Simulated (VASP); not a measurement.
# La3Zn (Pm-3m) in VASP: notebook

The runs below take La3Zn through single point, with PBEsol.

Everything below comes from runs of VASP 6.6.1. Logs are shortened: lines on timing, memory, paths and dates and some standing lists are left out, and cuts for length are marked.

## (1) The cell of the first run

Symmetry: Pm-3m, No. 221, cubic system. The conventional cell has a = 4.880 Å, b = 4.880 Å, c = 4.880 Å, α = 90.00°, β = 90.00°, γ = 90.00°. La (site symmetry 4/mmm) has 8 La at 3.45 Å and 4 Zn at 3.45 Å within 4.5 Å. Within 4.5 Å of Zn (site symmetry m-3m) lie 12 La at 3.45 Å.

## (2) Single point, PBEsol

Contents of INCAR:

```
SYSTEM = La3Zn
PREC = Accurate
ENCUT = 520
EDIFF = 1E-7
ISMEAR = -1
SIGMA = 0.15
LREAL = .FALSE.
LASPH = .TRUE.
NELM = 80
ALGO = Normal
ISIF = 2
LWAVE = .FALSE.
LCHARG = .FALSE.
GGA = PS
NBANDS = 30
```

Contents of KPOINTS:

```
Automatic mesh
0
G
  5 5 5
  0 0 0
```

Contents of POSCAR:

```
La3Zn
1.0
    4.8795168628      0.0000000000      0.0000000000
    0.0000000000      4.8795168628      0.0000000000
    0.0000000000      0.0000000000      4.8795168628
La Zn
3 1
Direct
    0.0000000000      0.5000000000      0.5000000000
    0.5000000000      0.0000000000      0.5000000000
    0.5000000000      0.5000000000      0.0000000000
    0.0000000000      0.0000000000      0.0000000000
```

Potentials or basis: VASP PAW PBE potentials, release 64 (La, Zn).

The run is started by

```
cat potpaw_PBE.64/La/POTCAR potpaw_PBE.64/Zn/POTCAR > POTCAR
mpirun -np 1 vasp_std > vasp.out
```

OUTCAR:

```text
SYSTEM = La3Zn
   PREC = Accurate
   ENCUT = 520
   EDIFF = 1E-7
   ISMEAR = -1
   LREAL = .FALSE.
   LASPH = .TRUE.
   NELM = 80
   ISIF = 2
   GGA = PS

 ion  position               nearest neighbor table
   1  0.000  0.500  0.500-   2 3.45   3 3.45   3 3.45   2 3.45   2 3.45   3 3.45   3 3.45   2 3.45

   2  0.500  0.000  0.500-   1 3.45   3 3.45   3 3.45   1 3.45   3 3.45   3 3.45   1 3.45   1 3.45

   3  0.500  0.500  0.000-   1 3.45   2 3.45   1 3.45   2 3.45   2 3.45   2 3.45   1 3.45   1 3.45

   4  0.000  0.000  0.000-

  LATTYP: Found a simple cubic cell.
 ALAT       =     4.8795168628

  Lattice vectors:

 A1 = (   4.8795168628,   0.0000000000,   0.0000000000)
 A2 = (   0.0000000000,   4.8795168628,   0.0000000000)
 A3 = (   0.0000000000,   0.0000000000,   4.8795168628)

Analysis of symmetry for initial positions (statically):
=====================================================================
 Subroutine PRICEL returns:
 Original cell was already a primitive cell.

 Routine SETGRP: Setting up the symmetry group for a
 simple cubic supercell.

 Subroutine GETGRP returns: Found 48 space group operations
 (whereof 48 operations were pure point group operations)
 out of a pool of 48 trial point group operations.

The static configuration has the point symmetry O_h .

Analysis of symmetry for dynamics (positions and initial velocities):
=====================================================================
 Subroutine PRICEL returns:
 Original cell was already a primitive cell.

 Routine SETGRP: Setting up the symmetry group for a
 simple cubic supercell.

 Subroutine GETGRP returns: Found 48 space group operations
 (whereof 48 operations were pure point group operations)
 out of a pool of 48 trial point group operations.

The dynamic configuration has the point symmetry O_h .

 Subroutine INISYM returns: Found 48 space group operations
 (whereof 48 operations are pure point group operations),
 and found     1 'primitive' translations

----------------------------------------------------------------------------------------

                                     Primitive cell

[... 71 lines left out ...]
   ISTART =      0    job   : 0-new  1-cont  2-samecut
   ICHARG =      2    charge: 1-file 2-atom 10-const
   ISPIN  =      1    spin polarized calculation?
   LNONCOLLINEAR =      F non collinear calculations
   LSORBIT =      F    spin-orbit coupling
   LASPH  =      T    aspherical Exc in radial PAW
   ENCUT  =  520.0 eV  38.22 Ry    6.18 a.u.   9.07  9.07  9.07*2*pi/ulx,y,z
   NELM   =     80;   NELMIN=  2; NELMDL= -5     # of ELM steps
   EDIFF  = 0.1E-06   stopping-criterion for ELM
   LREAL  =      F    real-space projection
   EDIFFG = 0.1E-05   stopping-criterion for IOM
   NSW    =      0    number of steps for IOM
   IBRION =     -1    ionic relax: 0-MD 1-quasi-New 2-CG
   NFREE  =      0    steps in history (QN), initial steepest desc. (CG)
   ISIF   =      2    stress and relaxation
   ISYM   =      2    0-nonsym 1-usesym 2-fastsym
   POTIM  = 0.5000    time-step for ionic-motion
   TEBEG  =    0.0;   TEEND  =   0.0 temperature during run
   PSTRESS=    0.0 pullay stress
   NELECT =      45.0000    total number of electrons
   NUPDOWN=      -1.0000    fix difference up-down
   EMIN   =  10.00;   EMAX   =-10.00  energy-range for DOS
   EFERMI =   0.00;   METHOD = LEGACY
   ISMEAR =    -1;   SIGMA  =   0.15  broadening in eV -4-tet -1-fermi 0-gaus
   EFERMI_NEDOS =   21; number of points for ismear=-14 and -15
   IALGO  =     38    algorithm
   IMIX   =      4    mixing-type and parameters
     AMIX     =   0.40;   BMIX     =  1.00
     AMIX_MAG =   1.60;   BMIX_MAG =  1.00
  volume/ion in A,a.u.               =      29.04       196.00
  Fermi-wavevector in a.u.,A,eV,Ry     =   1.193353  2.255110 19.375932  1.424091
  Thomas-Fermi vector in A             =   2.329369
   LORBIT       =      0    0 simple, 1 ext, 2 COOP (PROOUT), +10 PAW based schemes
   GGA     = PS    functional components
   LHFCALC =     F    Hartree Fock is set to
   AEXX    =    0.0000 exact exchange contribution
   IVDW    =     0    specifies the selected vdW correction
   LEPSILON=     F    determine dielectric tensor
   LRPA    =     F    only Hartree local field effects (RPA)
 non-spin polarized calculation
  energy-cutoff  :      520.00
  volume of cell :      116.18
 maximum number of plane-waves:      3145
   NGX = 19   NGY = 19   NGZ = 19

 number of electron      45.0000011 magnetization

 Free energy of the ion-electron system (eV)
  ---------------------------------------------------
  ext. energy  EPLUGINS =         0.00000000
  ---------------------------------------------------
  free energy    TOTEN  =       -18.06918061 eV

  energy without entropy =      -17.69320325  energy(sigma->0) =      -17.88119193

 E-fermi :   7.7314     XC(G=0): -10.2986

 val. band max:        7.7024611239   @ k =   0.4000   0.4000   0.2000
 cond. band min:       7.7948647507   @ k =   0.4000   0.4000   0.2000
 fundamental gap:      0.0924036267
 Fermi energy:         7.7314205673

 k-point     1 :       0.0000    0.0000    0.0000
  band No.  band energies     occupation
      1     -24.9958      2.00000
      2     -24.5081      2.00000
      3     -24.5081      2.00000
      4      -9.4016      2.00000
      5      -9.4016      2.00000
      6      -9.4016      2.00000
[... 319 lines left out ...]
     29       9.4628      0.00002
     30       9.7348      0.00000

------------------------ aborting loop because EDIFF is reached ----------------------------------------

  FORCE on cell =-STRESS in cart. coord.  units (eV):
  Direction    XX          YY          ZZ          XY          YZ          ZX
  --------------------------------------------------------------------------------------
  -------------------------------------------------------------------------------------
  Total       -0.3708443     -0.3708443     -0.3708443      0.0000000      0.0000000      0.0000000
  in kB       -5.1141300     -5.1141300     -5.1141300      0.0000000      0.0000000      0.0000000
  external PRESSURE =      -5.1141300 kB  Pullay stress =       0.0000000 kB

 VOLUME and BASIS-vectors are now :
 -----------------------------------------------------------------------------
  energy-cutoff  :      520.00
  volume of cell :      116.18
      direct lattice vectors                 reciprocal lattice vectors
     4.879516863  0.000000000  0.000000000     0.204938322  0.000000000  0.000000000
     0.000000000  4.879516863  0.000000000     0.000000000  0.204938322  0.000000000
     0.000000000  0.000000000  4.879516863     0.000000000  0.000000000  0.204938322

 POSITION                                       TOTAL-FORCE (eV/Angst)
 -----------------------------------------------------------------------------------
      0.00000      2.43976      2.43976         0.000000      0.000000      0.000000
      2.43976      0.00000      2.43976         0.000000      0.000000      0.000000
      2.43976      2.43976      0.00000         0.000000      0.000000      0.000000
      0.00000      0.00000      0.00000         0.000000      0.000000      0.000000
 -----------------------------------------------------------------------------------
    total drift:                                0.000000      0.000000      0.000000

  FREE ENERGIE OF THE ION-ELECTRON SYSTEM (eV)
  ---------------------------------------------------
  free  energy   TOTEN  =       -18.0691806124 eV

  energy  without entropy=      -17.6932032523  energy(sigma->0) =      -17.88119193
```

OSZICAR:

```text
N       E                     dE             d eps       ncg     rms          rms(c)
DAV:   1     0.520121222226E+03    0.52012E+03   -0.16133E+04   600   0.223E+03
DAV:   2     0.102560612051E+03   -0.41756E+03   -0.40624E+03   888   0.406E+02
DAV:   3    -0.420492375470E+01   -0.10677E+03   -0.10440E+03   952   0.234E+02
DAV:   4    -0.170136679070E+02   -0.12809E+02   -0.12279E+02  1128   0.819E+01
DAV:   5    -0.188238250239E+02   -0.18102E+01   -0.17228E+01  1184   0.309E+01    0.638E+00
DAV:   6    -0.180579631041E+02    0.76586E+00   -0.89819E+00   952   0.277E+01    0.367E+00
DAV:   7    -0.180774246012E+02   -0.19461E-01   -0.16841E+00  1096   0.125E+01    0.155E+00
DAV:   8    -0.180718330069E+02    0.55916E-02   -0.11990E-01  1168   0.264E+00    0.686E-01
DAV:   9    -0.180688633726E+02    0.29696E-02   -0.15741E-02  1184   0.946E-01    0.186E-01
DAV:  10    -0.180690059093E+02   -0.14254E-03   -0.32894E-03  1056   0.440E-01    0.653E-02
DAV:  11    -0.180690720287E+02   -0.66119E-04   -0.50373E-04  1152   0.177E-01    0.601E-02
DAV:  12    -0.180691743349E+02   -0.10231E-03   -0.53398E-04  1056   0.155E-01    0.273E-02
DAV:  13    -0.180691755253E+02   -0.11904E-05   -0.11161E-04  1040   0.803E-02    0.111E-02
DAV:  14    -0.180691810815E+02   -0.55562E-05   -0.65376E-05  1192   0.490E-02    0.935E-03
DAV:  15    -0.180691805960E+02    0.48555E-06   -0.85524E-06  1072   0.243E-02    0.237E-03
DAV:  16    -0.180691806476E+02   -0.51593E-07   -0.13530E-06   960   0.691E-03    0.810E-04
DAV:  17    -0.180691806124E+02    0.35179E-07   -0.38845E-07   688   0.441E-03
   1 F= -.18069181E+02 E0= -.17881192E+02  d E =-.375977E+00
```

stdout:

```text
POSCAR found type information on POSCAR LaZn
 POSCAR found :  2 types and       4 ions
 scaLAPACK will be used
 -----------------------------------------------------------------------------
|                                                                             |
|                                                                             |
|     You enforced a specific xc type in the INCAR file but a different       |
|     I HOPE YOU KNOW WHAT YOU ARE DOING!                                     |
|                                                                             |
 -----------------------------------------------------------------------------

 LDA part: xc-table for (Slater+PW92), standard interpolation
 POSCAR, INCAR and KPOINTS ok, starting setup
 FFT: planning ... GRIDC
 FFT: planning ... GRID_SOFT
 FFT: planning ... GRID
 WAVECAR not read
 entering main loop
```

Run time: 67 s. Hardware: 1 thread of Intel Xeon Platinum 8559C (Emerald Rapids), shared host; peak memory 0.22 GiB.

Results:

- Free energy: -18.0692 eV
- Pressure: -0.5 GPa
- Band gap on the k mesh: zero (an odd number of electrons rules out a gap without spin polarisation)

Caveat: the PAW data sets were made with another functional, which shifts forces and pressure a little; spin-orbit coupling is left out, which moves the levels of the heavy elements.

## (3) Single point, PBEsol

This run uses another cell than the first one, of 30.57 Å³/atom.

Contents of INCAR:

```
SYSTEM = La3Zn
PREC = Accurate
ENCUT = 520
EDIFF = 1E-6
ISMEAR = -1
SIGMA = 0.15
LREAL = .False.
LASPH = .True.
NELM = 60
ALGO = Normal
ISIF = 2
LWAVE = .False.
LCHARG = .True.
GGA = PS
LELF = .True.
LVHAR = .True.
NBANDS = 30
```

Contents of KPOINTS:

```
Automatic mesh
0
Gamma
  5 5 5
  0 0 0
```

Contents of POSCAR:

```
La3Zn
1.0
    4.9636630000      0.0000000000      0.0000000000
    0.0000000000      4.9636630000      0.0000000000
    0.0000000000      0.0000000000      4.9636630000
La Zn
3 1
Direct
    0.0000000000      0.5000000000      0.5000000000
    0.5000000000      0.0000000000      0.5000000000
    0.5000000000      0.5000000000      0.0000000000
    0.0000000000      0.0000000000      0.0000000000
```

Potentials or basis: VASP PAW PBE potentials, release 64 (La, Zn).

The run is started by

```
cat potpaw_PBE.64/La/POTCAR potpaw_PBE.64/Zn/POTCAR > POTCAR
mpirun -np 1 vasp_std > vasp.out
```

It took 75 s on 1 thread of Intel Xeon Platinum 8559C (Emerald Rapids), shared host; peak memory 0.26 GiB.

Results (log left out):

```
Free energy            : -18.0156 eV
Pressure               : -2.2 GPa
Band gap on the k mesh : zero (an odd number of electrons rules out a gap without spin polarisation)
```

Levels at points of the mesh, in eV from the Fermi level:
| k point | band 21 | band 22 | band 23 | band 24 | band 25 | band 26 |
| --- | --- | --- | --- | --- | --- | --- |
| (0.00, 0.00, 0.00) | -0.88 | -0.88 | -0.81 | -0.81 | 1.36 | 1.36 |

Caveat: the PAW data sets were made with another functional, which shifts forces and pressure a little; spin-orbit coupling is left out, which moves the levels of the heavy elements.
